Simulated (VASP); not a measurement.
# MnB: magnetic orders

Wanted: the lowest of several collinear orders of MnB. The start is a cell from a database of measured crystal structures.

Method: SCAN, DFT+U (Mn d 3 eV), spin-polarised, from parallel moments; plane waves and PAW (Mn, B), in the first sound run; inputs show where later runs differ, in VASP 6.6.1.

Most raw output is cut from this account.

### 1. The starting structure

Symmetry: Pnma, No. 62, orthorhombic system. Conventional cell: a = 5.563 Å, b = 2.977 Å, c = 4.147 Å, α = 90.00°, β = 90.00°, γ = 90.00°. Nearest to Mn lie 7 B at 2.19 to 2.25 Å. B has 2 B at 1.80 Å and 7 Mn at 2.19 to 2.25 Å nearest. Farther neighbours are not listed.

### 2. Magnetic order, start order fm, signs ++++

Each run starts from other signs of the moments at the same geometry and cutoff; gentle mixing helps it keep them. Any wave vector in a name is a fraction of the reciprocal vectors of the first cell as typed.

File INCAR:

```
SYSTEM = MnB
PREC = Normal
ENCUT = 390
EDIFF = 1E-06
NELM = 150
ISMEAR = 0
SIGMA = 0.05
LREAL = .FALSE.
ALGO = Normal
METAGGA = SCAN
LASPH = .TRUE.
NBANDS = 32
ISPIN = 2
MAGMOM = 4 4 4 4 0 0 0 0
LDAU = .TRUE.
LDAUTYPE = 2
LDAUL = 2 -1
LDAUU = 3 0
LDAUJ = 0 0
LDAUPRINT = 1
LMAXMIX = 4
LORBIT = 11
LWAVE = .FALSE.
LCHARG = .TRUE.
KPAR = 2
AMIX = 0.2
BMIX = 1E-04
AMIX_MAG = 0.8
BMIX_MAG = 1E-04
```

File POSCAR:

```
MnB
1.0
    5.5631820000      0.0000000000      0.0000000000
    0.0000000000      2.9768500000      0.0000000000
    0.0000000000      0.0000000000      4.1472430000
Mn B
4 4
Direct
    0.8241200000      0.7500000000      0.8791700000
    0.6758800000      0.2500000000      0.3791700000
    0.3241200000      0.7500000000      0.6208300000
    0.1758800000      0.2500000000      0.1208300000
    0.9659000000      0.7500000000      0.3872000000
    0.5341000000      0.2500000000      0.8872000000
    0.4659000000      0.7500000000      0.1128000000
    0.0341000000      0.2500000000      0.6128000000
```

File KPOINTS:

```
Automatic mesh
0
Gamma
3 6 4
0 0 0
```

PAW data sets: Mn and B (PBE family, release 64).

Command:

```console
> mpirun -np 2 vasp_std
```

It took 43 s on 2 MPI ranks of Intel Xeon 6975P-C (Granite Rapids), shared host; peak memory 0.31 GiB.

The magnetic state follows from one typed start and may not be the lowest. The k-mesh is coarse for a metal. A U on the itinerant d states of such a compound is hard to justify; it moves the bands at the Fermi level and favours large moments. The PAW data sets were made with PBE, which is usual practice but a small mismatch for other functionals. The data set Mn keeps the semicore shell frozen, which is cheaper and a little less accurate.

Numbers from this step:

- electronic cycles: 20
- electrons: 40
- free energy (TOTEN): -97.2465 eV
- energy at zero smearing: -97.2448 eV
- Fermi energy: 7.858 eV
- moment of the cell, from the last line of the log: 12.04 μB
- metallic: yes

Spin moment in the PAW sphere by atom:

```
atom  spin moment in the PAW sphere (μB)
 Mn1                                3.37
 Mn2                                3.37
 Mn3                                3.37
 Mn4                                3.37
  B5                               -0.28
  B6                               -0.28
  B7                               -0.28
  B8                               -0.28
```

Force by atom:

```
atom  x (eV/Å)  y (eV/Å)  z (eV/Å)   size
 Mn1    -0.368     0.000     0.116  0.386
 Mn2     0.368     0.000     0.116  0.386
 Mn3    -0.368     0.000    -0.116  0.386
 Mn4     0.368     0.000    -0.116  0.386
  B5     0.039     0.000     0.296  0.299
  B6    -0.039     0.000     0.296  0.299
  B7     0.039     0.000    -0.296  0.299
  B8    -0.039     0.000    -0.296  0.299
```

Spin density in the ac plane at fractional y = 0.250, with atoms of Mn and B within 0.2 Å of it.

Ten even steps from '0' (-0.2 e/Å³) to '9' (3.9 e/Å³), each cell a mean:
```
001100000000000
000000000000000
000000000000000
000000000000000
000000000111000
000000001453100
000000002795100
011100001464100
026520000111000
149830000000000
025420000000000
```
Columns run along a (5.6 Å), rows up along c (4.1 Å). Atoms in or near the plane, at fractional coordinates: Mn at (0.68, 0.38), Mn at (0.18, 0.12), B at (0.53, 0.89), B at (0.03, 0.61).

Valence density in the ac plane at fractional y = 0.250, with atoms of Mn and B within 0.2 Å of it. It is the smooth field of the valence electrons, not physical close to the nuclei.

Values in e/Å³, 11 rows by 15 columns, each cell a mean:
```
0.3 0.5 0.7 0.6 0.4 0.4 0.6 0.6 0.5 0.7 0.5 0.3 0.2 0.2 0.3
0.4 0.5 0.4 0.3 0.3 0.4 0.6 0.6 0.5 0.6 0.5 0.3 0.2 0.3 0.4
0.6 0.6 0.5 0.3 0.3 0.3 0.4 0.6 0.6 0.6 0.4 0.3 0.3 0.4 0.5
0.5 0.6 0.6 0.4 0.3 0.3 0.3 0.4 0.5 0.4 0.4 0.3 0.3 0.5 0.7
0.5 0.6 0.6 0.4 0.2 0.2 0.2 0.3 0.4 0.7 0.8 0.5 0.4 0.5 0.7
0.6 0.6 0.5 0.3 0.2 0.2 0.2 0.3 0.7 2.2 3.1 1.8 0.6 0.4 0.6
0.4 0.5 0.4 0.3 0.2 0.2 0.2 0.3 1.0 3.8 5.4 3.2 0.8 0.3 0.4
0.3 0.6 1.0 0.9 0.4 0.2 0.2 0.3 0.7 2.5 3.6 2.1 0.6 0.3 0.3
0.4 1.5 3.4 3.1 1.2 0.3 0.3 0.3 0.4 0.8 1.0 0.6 0.3 0.2 0.2
0.5 2.3 5.2 4.7 1.8 0.4 0.4 0.4 0.5 0.4 0.4 0.3 0.2 0.2 0.2
0.4 1.3 2.9 2.6 1.0 0.4 0.5 0.6 0.7 0.6 0.4 0.3 0.2 0.2 0.2
```
Columns run along a (5.6 Å), rows up along c (4.1 Å). Atoms in or near the plane, at fractional coordinates: Mn at (0.68, 0.38), Mn at (0.18, 0.12), B at (0.53, 0.89), B at (0.03, 0.61).

The largest moment at the end is 3.37 μB, and the moments of the cell sum to 12.04 μB.

### 3. Magnetic order, start order AFM 1, signs +-+-

This step: SCAN, DFT+U (Mn d 3 eV), spin-polarised, from moments of both signs; plane waves and PAW (Mn, B) (VASP 6.6.1).

Changes to INCAR since step 2:

```diff
@@ -13,3 +13,3 @@
 ISPIN = 2
-MAGMOM = 4 4 4 4 0 0 0 0
+MAGMOM = 4 -4 4 -4 0 0 0 0
 LDAU = .TRUE.
```

POSCAR is that of step 2.

KPOINTS is that of step 2.

Command:

```console
> mpirun -np 2 vasp_std
```

Elapsed: 47 s, on 2 MPI ranks; peak memory 0.31 GiB.

Numbers from this step:

| Quantity | Value |
| --- | --- |
| electronic cycles | 22 |
| free energy (TOTEN) | -97.2494 eV |
| energy at zero smearing | -97.2476 eV |
| Fermi energy | 8.153 eV |

Spin moment in the PAW sphere by atom:

```
atom  spin moment in the PAW sphere (μB)
 Mn1                                3.58
 Mn2                               -3.58
 Mn3                                3.58
 Mn4                               -3.58
  B5                                0.13
  B6                               -0.13
  B7                                0.13
  B8                               -0.13
```

Force by atom:

```
atom  x (eV/Å)  y (eV/Å)  z (eV/Å)   size
 Mn1    -0.094     0.000    -0.092  0.132
 Mn2     0.094     0.000    -0.092  0.132
 Mn3    -0.094     0.000     0.092  0.132
 Mn4     0.094     0.000     0.092  0.132
  B5     0.261     0.000     0.663  0.712
  B6    -0.261     0.000     0.663  0.712
  B7     0.261     0.000    -0.663  0.712
  B8    -0.261     0.000    -0.663  0.712
```

Spin density in the ac plane at fractional y = 0.250, with atoms of Mn and B within 0.2 Å of it.

Values in e/Å³, 11 rows by 15 columns, each cell a mean:
```
-0.1 -0.2 -0.4 -0.4 -0.2 -0.1  0.0  0.0  0.0 -0.1 -0.1  0.0  0.0  0.0  0.0
 0.0  0.0 -0.1 -0.1  0.0  0.0 -0.1 -0.1  0.0  0.0  0.0  0.0  0.0  0.0  0.0
 0.0  0.0  0.0  0.0  0.0  0.0  0.0 -0.1  0.0  0.0  0.0  0.0  0.0  0.0 -0.1
-0.1  0.0 -0.1  0.0  0.0  0.0  0.0  0.0  0.0 -0.1 -0.1 -0.1  0.0 -0.1 -0.1
 0.0 -0.1 -0.1  0.0  0.0  0.0  0.0  0.0 -0.1 -0.4 -0.5 -0.3 -0.1 -0.1  0.0
 0.1  0.0 -0.1  0.0  0.0  0.0  0.0 -0.1 -0.5 -1.7 -2.4 -1.4 -0.3  0.0  0.0
 0.0  0.0 -0.1 -0.1 -0.1  0.0  0.0 -0.1 -0.8 -2.8 -4.1 -2.4 -0.6 -0.1  0.0
-0.1 -0.3 -0.6 -0.6 -0.3 -0.1  0.0 -0.1 -0.5 -1.9 -2.7 -1.6 -0.4 -0.1  0.0
-0.2 -1.1 -2.5 -2.3 -0.9 -0.2  0.0  0.0 -0.1 -0.4 -0.6 -0.4 -0.1  0.0  0.0
-0.3 -1.7 -3.9 -3.5 -1.3 -0.2  0.0  0.0  0.0 -0.1 -0.1 -0.1  0.0  0.0 -0.1
-0.2 -1.0 -2.2 -2.0 -0.7 -0.1  0.0  0.1  0.0 -0.1 -0.1  0.0  0.0  0.0  0.0
```
Columns run along a (5.6 Å), rows up along c (4.1 Å). Atoms in or near the plane, at fractional coordinates: Mn at (0.68, 0.38), Mn at (0.18, 0.12), B at (0.53, 0.89), B at (0.03, 0.61).

Valence density in the ac plane at fractional y = 0.250, with atoms of Mn and B within 0.2 Å of it. It is the smooth field of the valence electrons, not physical close to the nuclei.

Ten steps, logarithmic in the rise over the least value, from '_' (0.2 e/Å³) to '@' (5.4 e/Å³), each cell a mean:
```
::==++==----======++==::....::
------::::--======++==::..::--
++====::::::--==++==--::::--==
======--::..::--==----::::--==
======--......::--++++==--====
======::..____..++##%%##==--==
====--::..____::**@@@@%%++----
--==**++--..__::++%%@@##==::::
--##%%%%**::..::--++**==::__..
--##@@@@##------==----::______
--**%%%%**--====++==--::____..
```
Columns run along a (5.6 Å), rows up along c (4.1 Å). Atoms in or near the plane, at fractional coordinates: Mn at (0.68, 0.38), Mn at (0.18, 0.12), B at (0.53, 0.89), B at (0.03, 0.61).

The largest moment at the end is 3.58 μB, and the moments of the cell sum to 0.00 μB.

### 4. Magnetic order, start order AFM 2, signs +--+

Changes to INCAR since step 3:

```diff
@@ -13,3 +13,3 @@
 ISPIN = 2
-MAGMOM = 4 -4 4 -4 0 0 0 0
+MAGMOM = 4 -4 -4 4 0 0 0 0
 LDAU = .TRUE.
@@ -23,3 +23,3 @@
 LWAVE = .FALSE.
-LCHARG = .TRUE.
+LCHARG = .FALSE.
 KPAR = 2
```

POSCAR is that of step 3.

KPOINTS is that of step 3.

Command:

```console
> mpirun -np 2 vasp_std
```

Run time: 45 s. Hardware: 2 MPI ranks; peak memory 0.31 GiB.

Spin moment in the PAW sphere by atom:

```
atom  spin moment in the PAW sphere (μB)
 Mn1                                3.59
 Mn2                               -3.59
 Mn3                               -3.59
 Mn4                                3.59
  B5                               -0.01
  B6                                0.01
  B7                                0.01
  B8                               -0.01
```

The largest moment at the end is 3.59 μB, and the moments of the cell sum to 0.00 μB.

### 5. Magnetic order, start order AFM 3, signs ++--

Changes to INCAR since step 4:

```diff
@@ -13,3 +13,3 @@
 ISPIN = 2
-MAGMOM = 4 -4 -4 4 0 0 0 0
+MAGMOM = 4 4 -4 -4 0 0 0 0
 LDAU = .TRUE.
```

POSCAR is that of step 4.

KPOINTS is that of step 4.

Command:

```console
> mpirun -np 2 vasp_std
```

Wall time 48 s (2 MPI ranks); peak memory 0.32 GiB; 91 s of CPU time.

Spin moment in the PAW sphere by atom:

```
atom  spin moment in the PAW sphere (μB)
 Mn1                                3.60
 Mn2                                3.60
 Mn3                               -3.60
 Mn4                               -3.60
  B5                               -0.07
  B6                               -0.07
  B7                                0.07
  B8                                0.07
```

The largest moment at the end is 3.60 μB, and the moments of the cell sum to 0.00 μB.

### 6. The series together

Times are for 2 MPI ranks of Intel Xeon 6975P-C (Granite Rapids), shared host. The series side by side:

```
no.  start order  energy at zero smearing less the lowest (eV)  moment of the cell, from the last line of the log (μB)  time  memory (GiB)
  1           fm                                        0.3018                                                   12.04  43 s          0.31
  2        afm 1                                        0.2989                                                       0  47 s          0.31
  3        afm 2                                        0.4499                                                       0  45 s          0.31
  4        afm 3                                             0                                                       0  48 s          0.32
```

### 7. No spin polarisation

This step: SCAN, DFT+U (Mn d 3 eV), no spin polarisation; plane waves and PAW (Mn, B) (VASP 6.6.1).

A run without spin shows what magnetism as such gains.

Changes to INCAR since step 5:

```diff
@@ -11,5 +11,3 @@
 LASPH = .TRUE.
-NBANDS = 32
-ISPIN = 2
-MAGMOM = 4 4 -4 -4 0 0 0 0
+NBANDS = 28
 LDAU = .TRUE.
```

POSCAR is that of step 5.

KPOINTS is that of step 5.

Command:

```console
> mpirun -np 2 vasp_std
```

Run time: 3.2 min. Hardware: 2 MPI ranks; peak memory 0.29 GiB.

The electronic loop did not meet EDIFF within NELM cycles, so this run is left out of the comparison.

### 8. Summary

This step: collinear magnetic orders, SCAN, DFT+U (Mn d 3 eV); plane waves and PAW (VASP 6.6.1).

This step runs nothing: it gathers the runs above.

This step gave:

```
mean moment in the lowest run : 3.603 μB
nearest-neighbour exchange    : 13.97 meV
```

Orders, by row:

```
order  signs  energy above the lowest (meV/magnetic atom)  total moment (μB)  mean moment on carriers (μB)  gap on the mesh (eV)  signs at the end, of the atoms given a moment
   fm   ++++                                        75.44              12.04                         3.372                     0                                           ++++
afm 1   +-+-                                        74.73                  0                         3.579                     0                                           +-+-
afm 2   +--+                                        112.5                  0                          3.59                     0                                           +--+
afm 3   ++--                                            0                  0                         3.603                     0                                           ++--
```

E = E0 - sum over pairs, each once, of J e_i.e_j with unit vectors; J > 0 favours parallel moments; fitted to the orders that kept their signs. Exchange, by row:

```
 pair  distance in the start cell (Å)  J (meV)
Mn-Mn                            2.66    13.97
Mn-Mn                            2.98   -9.425
Mn-Mn                            3.99   -21.13
```

### 9. Magnetic order, bad settings

This step: SCAN, DFT+U (Mn d 3 eV), spin-polarised, from parallel moments; plane waves and PAW (Mn, B) (VASP 6.6.1).

As a lesson, the run is repeated with a fault in its input.

File INCAR:

```
SYSTEM = MnB
PREC = Normal
ENCUT = 390
EDIFF = 1E-14
NELM = 95
ISMEAR = 0
SIGMA = 0.05
LREAL = .FALSE.
ALGO = Normal
METAGGA = SCAN
LASPH = .TRUE.
NBANDS = 32
ISPIN = 2
MAGMOM = 4 4 4 4 0 0 0 0
LDAU = .TRUE.
LDAUTYPE = 2
LDAUL = 2 -1
LDAUU = 3 0
LDAUJ = 0 0
LDAUPRINT = 1
LMAXMIX = 4
LORBIT = 11
LWAVE = .FALSE.
LCHARG = .FALSE.
KPAR = 2
```

POSCAR is that of step 7.

KPOINTS is that of step 7.

Command:

```console
> mpirun -np 2 vasp_std
```

Wall time 79 s (2 MPI ranks); peak memory 0.33 GiB; 2.6 min of CPU time.

The fault in the input: threshold below the noise. The run ended without an error; the comparison shows what it cost.

Against the run that it repeats, AMIX also differs.

Side by side:

```
                    quantity  this run  the run it repeats  difference
energy at zero smearing (eV)   -97.245             -97.245     -1.6e-6
    free energy (TOTEN) (eV)   -97.247             -97.247     -1.6e-6
           electronic cycles        39                  20          19
```

The energy stays within 0.1 meV an atom.

### 10. Results

| Property | Result |
| --- | --- |
| mean moment in the lowest run | 3.60 μB |
| nearest-neighbour exchange | 14.0 meV |

The lowest run started as afm 3 and holds 3.60 μB on average over the atoms that were given a moment; the next state, from afm 1, lies 74.7 meV a magnetic atom higher. It ends with the signs ++-- and a net moment of 0.00 μB a cell: opposed moments that cancel. The cell was not relaxed for each state; their pressures run from 19.5 to 30.1 GPa, which can move the order. The fit has as many unknowns as energies, so it is exact by construction and farther shells are lumped into these constants. On this k mesh the moments and energy differences of a metal are not converged, and no denser mesh was tried, so the order found is tentative. Only these collinear orders were tried, and their comparison leaves spin-orbit coupling out.

[Lines on the potential files, build, host, timing and source positions are cut from VASP's logs without a mark.]

[Logs are printed without paths, hosts, clocks, repeated set-up lines and the standing remarks that a program may print on its own settings, such as how far it seeks lower states.]

[Hosts, paths, dates, database ids (printed as entryN), source tags and the programs' standing remarks are cut or masked in the printed files.]

[Runs that stopped without an error message from VASP are left out.]

[In band tables of VASP the shares of atoms and orbitals are scaled to a sum of 1 inside the atoms' spheres.]
